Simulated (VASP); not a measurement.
# AlIr (Pm-3m) in VASP: settings compared, part 2 of 2

VASP 6.6.1.

## 3. Relaxation of cell and atoms, PBEsol

The input, INCAR:

```
SYSTEM = AlIr
  PREC = Accurate
  ENCUT = 600
  EDIFF = 1E-6
  ISMEAR = 1
  SIGMA = 0.1
  LREAL = .False.
  LASPH = .True.
  NELM = 80
  ALGO = Normal
  ISIF = 3
  LWAVE = .False.
  LCHARG = .False.
  GGA = PS
  IBRION = 2
  NSW = 80
  EDIFFG = -0.03
```

The input, KPOINTS:

```
Automatic mesh
0
Gamma
  11 11 11
  0 0 0
```

The input, POSCAR:

```
AlIr
1.0
    2.9945550000      0.0000000000      0.0000000000
    0.0000000000      2.9945550000      0.0000000000
    0.0000000000      0.0000000000      2.9945550000
Al Ir
1 1
Direct
    0.0000000000      0.0000000000      0.0000000000
    0.5000000000      0.5000000000      0.5000000000
```

Potentials or basis: VASP PAW PBE potentials, release 64 (Al, Ir).

The run is started by

```console
> cat potpaw_PBE.64/Al/POTCAR potpaw_PBE.64/Ir/POTCAR > POTCAR
> mpirun -np 1 vasp_std > vasp.out
```

OUTCAR:

```text
SYSTEM = AlIr
   PREC = Accurate
   ENCUT = 600
   EDIFF = 1E-6
   ISMEAR = 1
   LREAL = .False.
   LASPH = .True.
   NELM = 80
   ISIF = 3
   GGA = PS
   IBRION = 2
   NSW = 80
   EDIFFG = -0.03

 ion  position               nearest neighbor table
   1  0.000  0.000  0.000-   2 2.59   2 2.59   2 2.59   2 2.59   2 2.59   2 2.59   2 2.59   2 2.59

   2  0.500  0.500  0.500-   1 2.59   1 2.59   1 2.59   1 2.59   1 2.59   1 2.59   1 2.59   1 2.59

  LATTYP: Found a simple cubic cell.
 ALAT       =     2.9945550000

  Lattice vectors:

 A1 = (   2.9945550000,   0.0000000000,   0.0000000000)
 A2 = (   0.0000000000,   2.9945550000,   0.0000000000)
 A3 = (   0.0000000000,   0.0000000000,   2.9945550000)

Analysis of symmetry for initial positions (statically):
=====================================================================
 Subroutine PRICEL returns:
 Original cell was already a primitive cell.

 Routine SETGRP: Setting up the symmetry group for a
 simple cubic supercell.

 Subroutine GETGRP returns: Found 48 space group operations
 (whereof 48 operations were pure point group operations)
 out of a pool of 48 trial point group operations.

The static configuration has the point symmetry O_h .

Analysis of symmetry for dynamics (positions and initial velocities):
=====================================================================
 Subroutine PRICEL returns:
 Original cell was already a primitive cell.

 Routine SETGRP: Setting up the symmetry group for a
 simple cubic supercell.

 Subroutine GETGRP returns: Found 48 space group operations
 (whereof 48 operations were pure point group operations)
 out of a pool of 48 trial point group operations.

The dynamic configuration has the point symmetry O_h .

 Subroutine INISYM returns: Found 48 space group operations
 (whereof 48 operations are pure point group operations),
 and found     1 'primitive' translations

[... 130 lines left out ...]
 maximum number of plane-waves:       912
 NGX is ok and might be reduce to    24
   NGX = 11   NGY = 11   NGZ = 11

--------------------------------------- Ionic step        1  -------------------------------------------

 number of electron      12.0000000 magnetization

 Free energy of the ion-electron system (eV)
  ---------------------------------------------------
  ext. energy  EPLUGINS =         0.00000000
  ---------------------------------------------------
  free energy    TOTEN  =       -15.80081526 eV

  energy without entropy =      -15.80091013  energy(sigma->0) =      -15.80084688

------------------------ aborting loop because EDIFF is reached ----------------------------------------

  FORCE on cell =-STRESS in cart. coord.  units (eV):
  Direction    XX          YY          ZZ          XY          YZ          ZX
  --------------------------------------------------------------------------------------
  -------------------------------------------------------------------------------------
  Total       -0.1573591     -0.1573591     -0.1573591     -0.0000000     -0.0000000      0.0000000
  in kB       -9.3886998     -9.3886998     -9.3886998     -0.0000000     -0.0000000      0.0000000
  external PRESSURE =      -9.3886998 kB  Pullay stress =       0.0000000 kB
[... 59 lines left out ...]
--------------------------------------- Ionic step        3  -------------------------------------------

 number of electron      12.0000000 magnetization

 Free energy of the ion-electron system (eV)
  ---------------------------------------------------
  ext. energy  EPLUGINS =         0.00000000
  ---------------------------------------------------
  free energy    TOTEN  =       -15.80112666 eV

  energy without entropy =      -15.80121585  energy(sigma->0) =      -15.80115639

 E-fermi :  10.7734     XC(G=0): -12.7489

 val. band max:       10.7276192132   @ k =   0.4545   0.4545   0.0909
 cond. band min:      10.9261619155   @ k =   0.4545   0.3636   0.0000
 fundamental gap:      0.1985427023
 Fermi energy:        10.7733942001

 k-point     1 :       0.0000    0.0000    0.0000
  band No.  band energies     occupation
      1      -1.5283      2.00000
      2       4.9148      2.00000
      3       4.9148      2.00000
      4       9.0090      2.00000
      5       9.0090      2.00000
      6       9.0090      2.00000
      7      15.0797      0.00000
      8      15.0797      0.00000
      9      15.0797      0.00000
     10      20.7000      0.00000
[... 287 lines left out ...]
 k-point    24 :       0.2727    0.0909    0.0909
  band No.  band energies     occupation
      1       0.2055      2.00000
      2       5.1743      2.00000
      3       5.4697      2.00000
      4       7.5254      2.00000
      5       7.5994      2.00000
      6       8.7749      2.00000
      7      12.1114     -0.00000
      8      16.5729      0.00000
      9      16.6398      0.00000
     10      19.3557      0.00000

 [... further k-points ...]
[... 5 lines left out ...]
  --------------------------------------------------------------------------------------
  -------------------------------------------------------------------------------------
  Total        0.0002846      0.0002846      0.0002846      0.0000000     -0.0000000      0.0000000
  in kB        0.0170472      0.0170472      0.0170472      0.0000000     -0.0000000      0.0000000
  external PRESSURE =       0.0170472 kB  Pullay stress =       0.0000000 kB
[... 17 lines left out ...]
  FREE ENERGIE OF THE ION-ELECTRON SYSTEM (eV)
  ---------------------------------------------------
  free  energy   TOTEN  =       -15.8011266565 eV

  energy  without entropy=      -15.8012158480  energy(sigma->0) =      -15.80115639

 reached required accuracy - stopping structural energy minimisation
```

OSZICAR:

```text
N       E                     dE             d eps       ncg     rms          rms(c)
DAV:   1     0.643123182121E+02    0.64312E+02   -0.57509E+03  1120   0.120E+03
DAV:   2    -0.135164392684E+02   -0.77829E+02   -0.72020E+02  1130   0.243E+02
DAV:   3    -0.165320989905E+02   -0.30157E+01   -0.29758E+01  1398   0.520E+01
DAV:   4    -0.165790842222E+02   -0.46985E-01   -0.46934E-01  1312   0.646E+00
[... 19 lines left out ...]
DAV:   1    -0.158062401409E+02   -0.62998E-02   -0.12494E-01  1188   0.536E+00    0.625E-01
DAV:   2    -0.158012808529E+02    0.49593E-02   -0.33228E-02  1326   0.209E+00    0.900E-02
DAV:   3    -0.158011618276E+02    0.11903E-03   -0.53259E-04  1216   0.271E-01    0.398E-02
DAV:   4    -0.158011267915E+02    0.35036E-04   -0.76141E-05  1192   0.527E-02    0.104E-02
DAV:   5    -0.158011266565E+02    0.13495E-06   -0.58213E-06  1254   0.248E-02
   3 F= -.15801127E+02 E0= -.15801156E+02  d E =-.311394E-03
```

CONTCAR:

```text
AlIr
   1.00000000000000
     2.9906828151985652   -0.0000000000000000    0.0000000000000000
    -0.0000000000000000    2.9906828151985652   -0.0000000000000000
    -0.0000000000000000   -0.0000000000000000    2.9906828151985652
  Al              Ir
     1     1
Direct
     0.0000000000000000    0.0000000000000000    0.0000000000000000
     0.5000000000000000    0.5000000000000000    0.5000000000000000

  0.00000000E+00  0.00000000E+00  0.00000000E+00
  0.00000000E+00  0.00000000E+00  0.00000000E+00
```

It took 36 s on 1 thread of Intel Xeon 8259CL, shared host; peak memory 0.16 GiB.

What came out:

```yaml
Free_energy: -15.8011 eV
Relaxed_volume: 13.37 Å³/atom
Relaxed_cell: a = 2.991 Å, b = 2.991 Å, c = 2.991 Å, α = 90.00°, β = 90.00°, γ = 90.00°
Space_group_after_relaxing_to_0.05_Å: Pm-3m (No. 221)
Energy_gained_by_relaxing: 0.2 meV/atom
Ionic_steps: 3
Pressure_after_relaxing: 0.0 GPa
Band_gap_on_the_k_mesh: none (metal or under the smearing width)
```

The path:
```
step  energy change (eV)  largest force (eV/Å)  pressure (GPa)  volume (Å³)
   1              0.0000                0.0000           -0.94        26.85
   2              0.0009                0.0000            1.92        26.55
   3             -0.0003                0.0000            0.00        26.75
```

Final structure:
```
Al Ir
1.0
     2.99068    0.00000    0.00000
     0.00000    2.99068    0.00000
     0.00000    0.00000    2.99068
Al Ir
1 1
Direct
  0.00000 0.00000 0.00000
  0.50000 0.50000 0.50000
```

Levels at points of the mesh, in eV from the Fermi level:
| k point | band 4 | band 5 | band 6 | band 7 | band 8 | band 9 |
| --- | --- | --- | --- | --- | --- | --- |
| (0.00, 0.00, 0.00) | -1.76 | -1.76 | -1.76 | 4.31 | 4.31 | 4.31 |

Caveat: the PAW data sets were made with another functional, which shifts forces and pressure a little. The run has no spin-orbit coupling, so splittings on Ir are missing.

## 4. Relaxation of cell and atoms, PBEsol+D3(BJ)

The input, INCAR:

```
ALGO     = Normal         # electronic algorithm
EDIFF    = 1E-6           # SCF threshold, eV
EDIFFG   = -0.03          # ionic threshold
ENCUT    = 600            # plane-wave cutoff, eV
GGA      = PS             # functional
IBRION   = 2              # ionic algorithm
ISIF     = 3              # what is computed and relaxed
ISMEAR   = 1              # smearing method
IVDW     = 12             # dispersion correction
LASPH    = T              # aspherical terms in the spheres
LCHARG   = F              # write CHGCAR
LREAL    = F              # projectors in reciprocal space
LWAVE    = F              # write WAVECAR
NELM     = 100            # most SCF steps
NSW      = 80             # ionic steps
PREC     = Accurate       # precision mode
SIGMA    = 0.1            # smearing width, eV
```

The input, KPOINTS:

```
k-points
0
Gamma
  11 11 11
```

POSCAR is that of step 3.

The run is started by

```console
> cat potpaw_PBE.64/Al/POTCAR potpaw_PBE.64/Ir/POTCAR > POTCAR
> mpirun -np 1 vasp_std > vasp.out
```

It took 42 s on 1 thread of Intel Xeon 8259CL, shared host; peak memory 0.18 GiB.

Results (log left out):

```yaml
Free_energy: -16.9272 eV
Relaxed_volume: 13.03 Å³/atom
Relaxed_cell: a = 2.965 Å, b = 2.965 Å, c = 2.965 Å, α = 90.00°, β = 90.00°, γ = 90.00°
Space_group_after_relaxing_to_0.05_Å: Pm-3m (No. 221)
Energy_gained_by_relaxing: 9.9 meV/atom
Ionic_steps: 3
Pressure_after_relaxing: -0.2 GPa
Band_gap_on_the_k_mesh: none (metal or under the smearing width)
Dispersion_energy_per_atom: -0.570 eV
```

The path:
```
step  energy change (eV)  largest force (eV/Å)  pressure (GPa)  volume (Å³)
   1              0.0000                0.0000           -7.58        26.85
   2              0.0705                0.0000           19.33        24.46
   3             -0.0197                0.0000           -0.16        26.06
```

Final structure:
```yaml
crystal:
  lattice:
    - [2.96483, 0.00000, 0.00000]
    - [0.00000, 2.96483, 0.00000]
    - [0.00000, 0.00000, 2.96483]
  atoms:
    - { symbol: Al, position: [0.00000, 0.00000, 0.00000] }
    - { symbol: Ir, position: [0.50000, 0.50000, 0.50000] }
```

Levels at points of the mesh, in eV from the Fermi level:
| k point | band 2 | band 3 | band 4 | band 5 | band 6 | band 7 | band 8 | band 9 | band 10 |
| --- | --- | --- | --- | --- | --- | --- | --- | --- | --- |
| (0.00, 0.00, 0.00) | -6.10 | -6.10 | -1.83 | -1.83 | -1.83 | 4.35 | 4.35 | 4.35 | 10.01 |

Caveat: the PAW data sets were made with another functional, which shifts forces and pressure a little; pairwise dispersion overbinds metals, which lowers pressure and volume. Spin-orbit coupling is left out, which matters for the levels of Ir.

## 5. Overview

```csv
level,potentials or basis,gap on the mesh (eV),pressure (GPa),relaxed volume (Å³/atom)
LDA,"VASP PAW LDA potentials, release 64 (Al, Ir)",none,-0.1,13.15
PBEsol,"VASP PAW PBE potentials, release 64 (Al, Ir)",none,0.0,13.37
PBEsol+D3(BJ),"VASP PAW PBE potentials, release 64 (Al, Ir)",none,-0.2,13.03
```

Alike in all rows: task relaxation of cell and atoms; no spin polarisation; cell relaxed; k mesh 11 × 11 × 11; cutoff (eV) 600; smearing methfessel-paxton 0.1 eV.

Caveats: the PAW data sets were made with another functional, which shifts forces and pressure a little (some runs); pairwise dispersion overbinds metals, which lowers pressure and volume (some runs).

Absolute energies hang on the potentials; compare differences alone.
